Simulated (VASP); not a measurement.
# ZrGeSe (P4/nmm) in VASP: notebook

The runs below take ZrGeSe through single point, with PBEsol.

Program: VASP 6.6.1. These are calculated values, not measurements. Logs are shortened: lines on timing, memory, paths and dates and some standing lists are left out, and cuts for length are marked.

## Step 1: The cell of the first run

The structure is tetragonal, space group P4/nmm (No. 129). Conventional cell: a = 3.531 Å, b = 3.531 Å, c = 7.906 Å, α = 90.00°, β = 90.00°, γ = 90.00°. Zr (site symmetry 4mm) has 5 Se at 2.66 to 2.78 Å and 4 Ge at 2.74 Å and 4 Zr at 3.53 Å within 3.6 Å. Ge (site symmetry -4m2) has 4 Ge at 2.50 Å and 4 Zr at 2.74 Å within 3.3 Å. Within 3.6 Å of Se (site symmetry 4mm) lie 5 Zr at 2.66 to 2.78 Å and 8 Se at 3.11 to 3.53 Å and 4 Ge at 3.50 Å.

## Step 2: Single point, PBEsol (16.43 Å³/atom)

INCAR

```
SYSTEM = ZrGeSe
PREC = Accurate ; ENCUT = 520
EDIFF = 1E-7 ; ISMEAR = 0
SIGMA = 0.1 ; LREAL = .FALSE.
LASPH = .TRUE. ; NELM = 100
ALGO = Normal ; ISIF = 2
LWAVE = .FALSE. ; LCHARG = .FALSE.
GGA = PS ; NBANDS = 41
```

KPOINTS

```
Automatic mesh
0
G
  10 10 6
  0 0 0
```

POSCAR

```
ZrGeSe
1.0
    3.5308799348      0.0000000000      0.0000000000
    0.0000000000      3.5308799348      0.0000000000
    0.0000000000      0.0000000000      7.9059860629
Zr Ge Se
2 2 2
Direct
    0.0000000000      0.5000000000      0.2655057698
    0.5000000000      0.0000000000      0.7344942302
    0.0000000000      0.0000000000      0.0000000000
    0.5000000000      0.5000000000      0.0000000000
    0.0000000000      0.5000000000      0.6171035406
    0.5000000000      0.0000000000      0.3828964594
```

Potentials or basis: VASP PAW PBE potentials, release 64 (Zr_sv, Ge_d, Se).

Command:

```
cat potpaw_PBE.64/Zr_sv/POTCAR potpaw_PBE.64/Ge_d/POTCAR potpaw_PBE.64/Se/POTCAR > POTCAR
mpirun -np 1 vasp_std > vasp.out
```

OUTCAR:

```text
SYSTEM = ZrGeSe
   PREC = Accurate
   ENCUT = 520
   EDIFF = 1E-7
   ISMEAR = 0
   LREAL = .FALSE.
   LASPH = .TRUE.
   NELM = 100
   ISIF = 2
   GGA = PS

 ion  position               nearest neighbor table
   1  0.000  0.500  0.266-   6 2.66   6 2.66   6 2.66   6 2.66   4 2.74   4 2.74   3 2.74   3 2.74
                             5 2.78
   2  0.500  0.000  0.734-   5 2.66   5 2.66   5 2.66   5 2.66   4 2.74   3 2.74   3 2.74   4 2.74
                             6 2.78
   3  0.000  0.000  0.000-   4 2.50   4 2.50   4 2.50   4 2.50   2 2.74   2 2.74   1 2.74   1 2.74

   4  0.500  0.500  0.000-   3 2.50   3 2.50   3 2.50   3 2.50   2 2.74   1 2.74   1 2.74   2 2.74

   5  0.000  0.500  0.617-   2 2.66   2 2.66   2 2.66   2 2.66   1 2.78
   6  0.500  0.000  0.383-   1 2.66   1 2.66   1 2.66   1 2.66   2 2.78

  LATTYP: Found a simple tetragonal cell.
 ALAT       =     3.5308799348
 C/A-ratio  =     2.2390979611

  Lattice vectors:

 A1 = (   3.5308799348,   0.0000000000,   0.0000000000)
 A2 = (   0.0000000000,   3.5308799348,   0.0000000000)
 A3 = (   0.0000000000,   0.0000000000,   7.9059860629)

Analysis of symmetry for initial positions (statically):
=====================================================================
 Subroutine PRICEL returns:
 Original cell was already a primitive cell.

 Routine SETGRP: Setting up the symmetry group for a
 simple tetragonal supercell.

 Subroutine GETGRP returns: Found 16 space group operations
 (whereof  8 operations were pure point group operations)
 out of a pool of 16 trial point group operations.

The static configuration has the point symmetry D_2d.
 The point group associated with its full space group is D_4h.

Analysis of symmetry for dynamics (positions and initial velocities):
=====================================================================
 Subroutine PRICEL returns:
 Original cell was already a primitive cell.

 Routine SETGRP: Setting up the symmetry group for a
 simple tetragonal supercell.

 Subroutine GETGRP returns: Found 16 space group operations
 (whereof  8 operations were pure point group operations)
 out of a pool of 16 trial point group operations.

The dynamic configuration has the point symmetry D_2d.
 The point group associated with its full space group is D_4h.

 Subroutine INISYM returns: Found 16 space group operations
 (whereof  8 operations are pure point group operations),
 and found     1 'primitive' translations

----------------------------------------------------------------------------------------

                                     Primitive cell

  volume of cell :      98.5648

  direct lattice vectors                    reciprocal lattice vectors
     3.530879935  0.000000000  0.000000000     0.283215521  0.000000000  0.000000000
     0.000000000  3.530879935  0.000000000     0.000000000  0.283215521  0.000000000
     0.000000000  0.000000000  7.905986063     0.000000000  0.000000000  0.126486436

  length of vectors
     3.530879935  3.530879935  7.905986063     0.283215521  0.283215521  0.126486436

  position of ions in fractional coordinates (direct lattice)
     0.000000000  0.500000000  0.265505770
     0.500000000  0.000000000  0.734494230
     0.000000000  0.000000000  0.000000000
     0.500000000  0.500000000  0.000000000
     0.000000000  0.500000000  0.617103541
     0.500000000  0.000000000  0.382896459

  ion indices of the primitive-cell ions
   primitive index   ion index
                 1           1
                 2           2
                 3           3
                 4           4
                 5           5
                 6           6

----------------------------------------------------------------------------------------

 KPOINTS: Automatic mesh

Automatic generation of k-mesh.
 Grid dimensions read from file:
 generate k-points for:   10   10    6

 Generating k-lattice:

  Cartesian coordinates                     Fractional coordinates (reciprocal lattice)
     0.028321552  0.000000000  0.000000000     0.100000000  0.000000000  0.000000000
     0.000000000  0.028321552  0.000000000     0.000000000  0.100000000  0.000000000
     0.000000000  0.000000000  0.021081073     0.000000000  0.000000000  0.166666667

  Length of vectors
     0.028321552  0.028321552  0.021081073

  Shift w.r.t. Gamma in fractional coordinates (k-lattice)
     0.000000000  0.000000000  0.000000000

 Subroutine IBZKPT returns following result:
 ===========================================

 Found     84 irreducible k-points:

 Following reciprocal coordinates:
            Coordinates               Weight
  0.000000  0.000000  0.000000      1.000000
  0.100000  0.000000  0.000000      4.000000
  0.200000  0.000000  0.000000      4.000000
  0.300000  0.000000  0.000000      4.000000
  0.400000  0.000000  0.000000      4.000000
  0.500000  0.000000  0.000000      2.000000
[... 16 lines left out ...]
  0.100000  0.000000  0.166667      8.000000
  0.200000  0.000000  0.166667      8.000000
 [... further k-points ...]
   k-points           NKPTS =     84   k-points in BZ     NKDIM =     84   number of bands    NBANDS=     41
   number of dos      NEDOS =    301   number of ions     NIONS =      6
   total plane-waves  NPLWV =  47040
   dimension x,y,z NGX =    28 NGY =   28 NGZ =   60
   dimension x,y,z NGXF=    56 NGYF=   56 NGZF=  120
   ions per type =               2   2   2
   NGX,Y,Z   is equivalent  to a cutoff of  13.18, 13.18, 12.62 a.u.
   NGXF,Y,Z  is equivalent  to a cutoff of  26.37, 26.37, 25.23 a.u.
 SYSTEM =  ZrGeSe
   PREC   = accura    normal or accurate (medium, high low for compatibility)
   ISTART =      0    job   : 0-new  1-cont  2-samecut
   ICHARG =      2    charge: 1-file 2-atom 10-const
   ISPIN  =      1    spin polarized calculation?
   LNONCOLLINEAR =      F non collinear calculations
   LSORBIT =      F    spin-orbit coupling
   LASPH  =      T    aspherical Exc in radial PAW
   ENCUT  =  520.0 eV  38.22 Ry    6.18 a.u.   6.57  6.57 14.70*2*pi/ulx,y,z
   NELM   =    100;   NELMIN=  2; NELMDL= -5     # of ELM steps
   EDIFF  = 0.1E-06   stopping-criterion for ELM
   LREAL  =      F    real-space projection
   EDIFFG = 0.1E-05   stopping-criterion for IOM
   NSW    =      0    number of steps for IOM
   IBRION =     -1    ionic relax: 0-MD 1-quasi-New 2-CG
   NFREE  =      0    steps in history (QN), initial steepest desc. (CG)
   ISIF   =      2    stress and relaxation
   ISYM   =      2    0-nonsym 1-usesym 2-fastsym
   POTIM  = 0.5000    time-step for ionic-motion
   TEBEG  =    0.0;   TEEND  =   0.0 temperature during run
   PSTRESS=    0.0 pullay stress
   NELECT =      64.0000    total number of electrons
   NUPDOWN=      -1.0000    fix difference up-down
   EMIN   =  10.00;   EMAX   =-10.00  energy-range for DOS
   EFERMI =   0.00;   METHOD = LEGACY
   ISMEAR =     0;   SIGMA  =   0.10  broadening in eV -4-tet -1-fermi 0-gaus
   EFERMI_NEDOS =   21; number of points for ismear=-14 and -15
   IALGO  =     38    algorithm
   IMIX   =      4    mixing-type and parameters
     AMIX     =   0.40;   BMIX     =  1.00
     AMIX_MAG =   1.60;   BMIX_MAG =  1.00
  volume/ion in A,a.u.               =      16.43       110.86
  Fermi-wavevector in a.u.,A,eV,Ry     =   1.417623  2.678920 27.343027  2.009656
  Thomas-Fermi vector in A             =   2.538834
   LORBIT       =      0    0 simple, 1 ext, 2 COOP (PROOUT), +10 PAW based schemes
   GGA     = PS    functional components
   LHFCALC =     F    Hartree Fock is set to
   AEXX    =    0.0000 exact exchange contribution
   IVDW    =     0    specifies the selected vdW correction
   LEPSILON=     F    determine dielectric tensor
   LRPA    =     F    only Hartree local field effects (RPA)
 non-spin polarized calculation
 Gauss-broadening in eV      SIGMA  =   0.10
  energy-cutoff  :      520.00
  volume of cell :       98.56
 maximum number of plane-waves:      2681
 NGX is ok and might be reduce to    28
   NGX = 13   NGY = 13   NGZ = 29

 number of electron      63.9999968 magnetization

 Free energy of the ion-electron system (eV)
  ---------------------------------------------------
  ext. energy  EPLUGINS =         0.00000000
  ---------------------------------------------------
  free energy    TOTEN  =       -41.78735976 eV

  energy without entropy =      -41.78077047  energy(sigma->0) =      -41.78406511

 E-fermi :  10.3978     XC(G=0): -12.1899

 val. band max:       10.3893426199   @ k =   0.4000   0.0000   0.0000
 cond. band min:      10.4098388659   @ k =   0.2000   0.2000   0.1667
 fundamental gap:      0.0204962460
 Fermi energy:        10.3978209556

 k-point     1 :       0.0000    0.0000    0.0000
  band No.  band energies     occupation
      1     -38.8105      2.00000
      2     -38.8078      2.00000
      3     -17.1098      2.00000
      4     -17.0226      2.00000
      5     -16.9106      2.00000
      6     -16.9106      2.00000
[... 33 lines left out ...]
     40      14.8331      0.00000
     41      14.8383      0.00000

 k-point     2 :       0.1000    0.0000    0.0000
  band No.  band energies     occupation
      1     -38.8088      2.00000
      2     -38.8062      2.00000
      3     -17.1050      2.00000
      4     -17.0212      2.00000
      5     -16.9398      2.00000
      6     -16.9398      2.00000
[... 33 lines left out ...]
     40      14.2170      0.00000
     41      14.8904      0.00000

 k-point     3 :       0.2000    0.0000    0.0000
  band No.  band energies     occupation
      1     -38.8042      2.00000
      2     -38.8020      2.00000
      3     -17.0946      2.00000
      4     -17.0194      2.00000
      5     -17.0159      2.00000
      6     -17.0121      2.00000
[... 33 lines left out ...]
     40      14.2600      0.00000
     41      14.9180      0.00000

 k-point     4 :       0.3000    0.0000    0.0000
  band No.  band energies     occupation
      1     -38.7984      2.00000
      2     -38.7968      2.00000
      3     -17.1249      2.00000
      4     -17.1117      2.00000
      5     -17.0545      2.00000
      6     -17.0156      2.00000
[... 825 lines left out ...]
     40      14.6827      0.00000
     41      14.7771      0.00000

 k-point    23 :       0.1000    0.0000    0.1667
  band No.  band energies     occupation
      1     -38.8087      2.00000
      2     -38.8063      2.00000
      3     -17.1013      2.00000
      4     -17.0251      2.00000
      5     -16.9436      2.00000
      6     -16.9358      2.00000
[... 33 lines left out ...]
     40      14.4134      0.00000
     41      14.7219      0.00000

 k-point    24 :       0.2000    0.0000    0.1667
  band No.  band energies     occupation
      1     -38.8041      2.00000
      2     -38.8021      2.00000
      3     -17.0921      2.00000
      4     -17.0227      2.00000
      5     -17.0199      2.00000
      6     -17.0074      2.00000
[... 33 lines left out ...]
     40      14.3451      0.00000
     41      14.7025      0.00000

 [... further k-points ...]
[... 5 lines left out ...]
  --------------------------------------------------------------------------------------
  -------------------------------------------------------------------------------------
  Total       12.5261218     12.5261218     12.4720856      0.0000000      0.0000000      0.0000000
  in kB      203.6128905    203.6128905    202.7345277      0.0000000      0.0000000      0.0000000
  external PRESSURE =     203.3201029 kB  Pullay stress =       0.0000000 kB

 VOLUME and BASIS-vectors are now :
 -----------------------------------------------------------------------------
  energy-cutoff  :      520.00
  volume of cell :       98.56
      direct lattice vectors                 reciprocal lattice vectors
     3.530879935  0.000000000  0.000000000     0.283215521  0.000000000  0.000000000
     0.000000000  3.530879935  0.000000000     0.000000000  0.283215521  0.000000000
     0.000000000  0.000000000  7.905986063     0.000000000  0.000000000  0.126486436

 POSITION                                       TOTAL-FORCE (eV/Angst)
 -----------------------------------------------------------------------------------
      0.00000      1.76544      2.09908        -0.000000     -0.000000     -0.008169
      1.76544      0.00000      5.80690         0.000000     -0.000000      0.008169
      0.00000      0.00000      0.00000        -0.000000      0.000000      0.000000
      1.76544      1.76544      0.00000         0.000000     -0.000000      0.000000
      0.00000      1.76544      4.87881        -0.000000      0.000000     -0.011888
      1.76544      0.00000      3.02717        -0.000000     -0.000000      0.011888
 -----------------------------------------------------------------------------------
    total drift:                                0.000000      0.000000     -0.000000

  FREE ENERGIE OF THE ION-ELECTRON SYSTEM (eV)
  ---------------------------------------------------
  free  energy   TOTEN  =       -41.7873597571 eV

  energy  without entropy=      -41.7807704677  energy(sigma->0) =      -41.78406511
```

It took 4.8 min on 1 thread of Intel Xeon Platinum 8488C (Sapphire Rapids), shared host; peak memory 0.42 GiB.

Results:

```
Free energy            : -41.7874 eV
Pressure               : 20.3 GPa
Largest force          : 0.012 eV/Å
Band gap on the k mesh : zero (bands 32 and 33 overlap by 0.34 eV)
```

Forces in eV/Å, atoms in the order of the input:
```
Zr   0.000  0.000 -0.008
Zr   0.000  0.000  0.008
Ge   0.000  0.000  0.000
Ge   0.000  0.000  0.000
Se   0.000  0.000 -0.012
Se   0.000  0.000  0.012
```

Levels at points of the mesh, in eV from the Fermi level:
```tsv
k point	band 28	band 29	band 30	band 31	band 32	band 33	band 34	band 35	band 36	band 37
(0.00, 0.00, 0.00)	-3.03	-2.75	-1.72	-1.72	-0.76	-0.16	0.03	1.20	1.39	1.41
(0.50, 0.00, 0.00)	-3.79	-2.14	-2.14	-0.81	-0.81	0.73	0.73	2.07	2.07	3.10
(0.50, 0.50, 0.00)	-4.81	-3.85	-3.85	-2.59	-2.59	3.20	3.20	3.22	3.22	3.46
(0.00, 0.00, 0.50)	-3.25	-3.05	-2.90	-1.61	-1.61	0.43	0.72	1.23	1.35	1.78
(0.50, 0.00, 0.50)	-4.19	-2.13	-2.13	-0.45	-0.45	0.95	0.95	1.76	1.76	2.71
(0.50, 0.50, 0.50)	-3.92	-3.83	-3.83	-2.55	-2.55	1.48	1.48	3.21	3.21	3.35
```

Caveat: the cell stands under pressure; the PAW data sets were made with another functional, which shifts forces and pressure a little.

## Step 3: Single point, PBEsol (16.99 Å³/atom)

This run uses another cell than the first one, of 16.99 Å³/atom.

INCAR

```
SYSTEM = ZrGeSe
  ALGO = Normal
  EDIFF = 1E-6
  ENCUT = 520
  GGA = PS
  ISIF = 2
  ISMEAR = 0
  LASPH = .True.
  LCHARG = .False.
  LREAL = .False.
  LWAVE = .False.
  NBANDS = 41
  NELM = 80
  PREC = Accurate
  SIGMA = 0.1
```

KPOINTS

```
k-points
0
Gamma
  10 10 6
  0 0 0
```

POSCAR

```
ZrGeSe
1.0
    3.5702940589      0.0000000000      0.0000000000
    0.0000000000      3.5702940589      0.0000000000
    0.0000000000      0.0000000000      7.9959982422
Zr Ge Se
2 2 2
Direct
    0.0000000000      0.5000000000      0.2650658957
    0.5000000000      0.0000000000      0.7349341043
    0.0000000000      0.0000000000      0.0000000000
    0.5000000000      0.5000000000      0.0000000000
    0.0000000000      0.5000000000      0.6176807941
    0.5000000000      0.0000000000      0.3823192059
```

Potentials or basis: VASP PAW PBE potentials, release 64 (Zr_sv, Ge_d, Se).

Command:

```
cat potpaw_PBE.64/Zr_sv/POTCAR potpaw_PBE.64/Ge_d/POTCAR potpaw_PBE.64/Se/POTCAR > POTCAR
mpirun -np 1 vasp_std > vasp.out
```

Run time: 4.4 min. Hardware: 1 thread of Intel Xeon Platinum 8488C (Sapphire Rapids), shared host; peak memory 0.42 GiB.

It converged, with:

```
Free energy            : -42.1465 eV
Pressure               : 14.0 GPa
Largest force          : 0.012 eV/Å
Band gap on the k mesh : zero (bands 32 and 33 overlap by 0.41 eV)
```

Forces on the atoms (eV/Å):
```
Zr   0.000  0.000 -0.006
Zr   0.000  0.000  0.006
Ge   0.000  0.000  0.000
Ge   0.000  0.000  0.000
Se   0.000  0.000 -0.012
Se   0.000  0.000  0.012
```

Stress tensor (GPa, compression positive):
```
14.02  0.00  0.00
 0.00 14.02  0.00
 0.00  0.00 13.93
```

Levels at points of the mesh, in eV from the Fermi level:
```
           k point  band 29  band 30  band 31  band 32  band 33  band 34  band 35  band 36
(0.00, 0.00, 0.00)    -2.63    -1.74    -1.74    -0.80    -0.22     0.06     1.16     1.34
(0.50, 0.00, 0.00)    -2.09    -2.09    -0.77    -0.77     0.68     0.68     1.99     1.99
(0.50, 0.50, 0.00)    -3.81    -3.81    -2.52    -2.52     3.06     3.06     3.08     3.08
(0.00, 0.00, 0.50)    -2.91    -2.90    -1.64    -1.64     0.32     0.71     1.19     1.30
(0.50, 0.00, 0.50)    -2.05    -2.05    -0.44    -0.44     0.89     0.89     1.75     1.75
(0.50, 0.50, 0.50)    -3.80    -3.80    -2.49    -2.49     1.42     1.42     3.06     3.06
```

Caveat: the cell stands under pressure; the PAW data sets were made with another functional, which shifts forces and pressure a little.

(Continued in part 2 of 2.)

The gap in the log of VASP goes by the Fermi energy; the results here count the filled bands.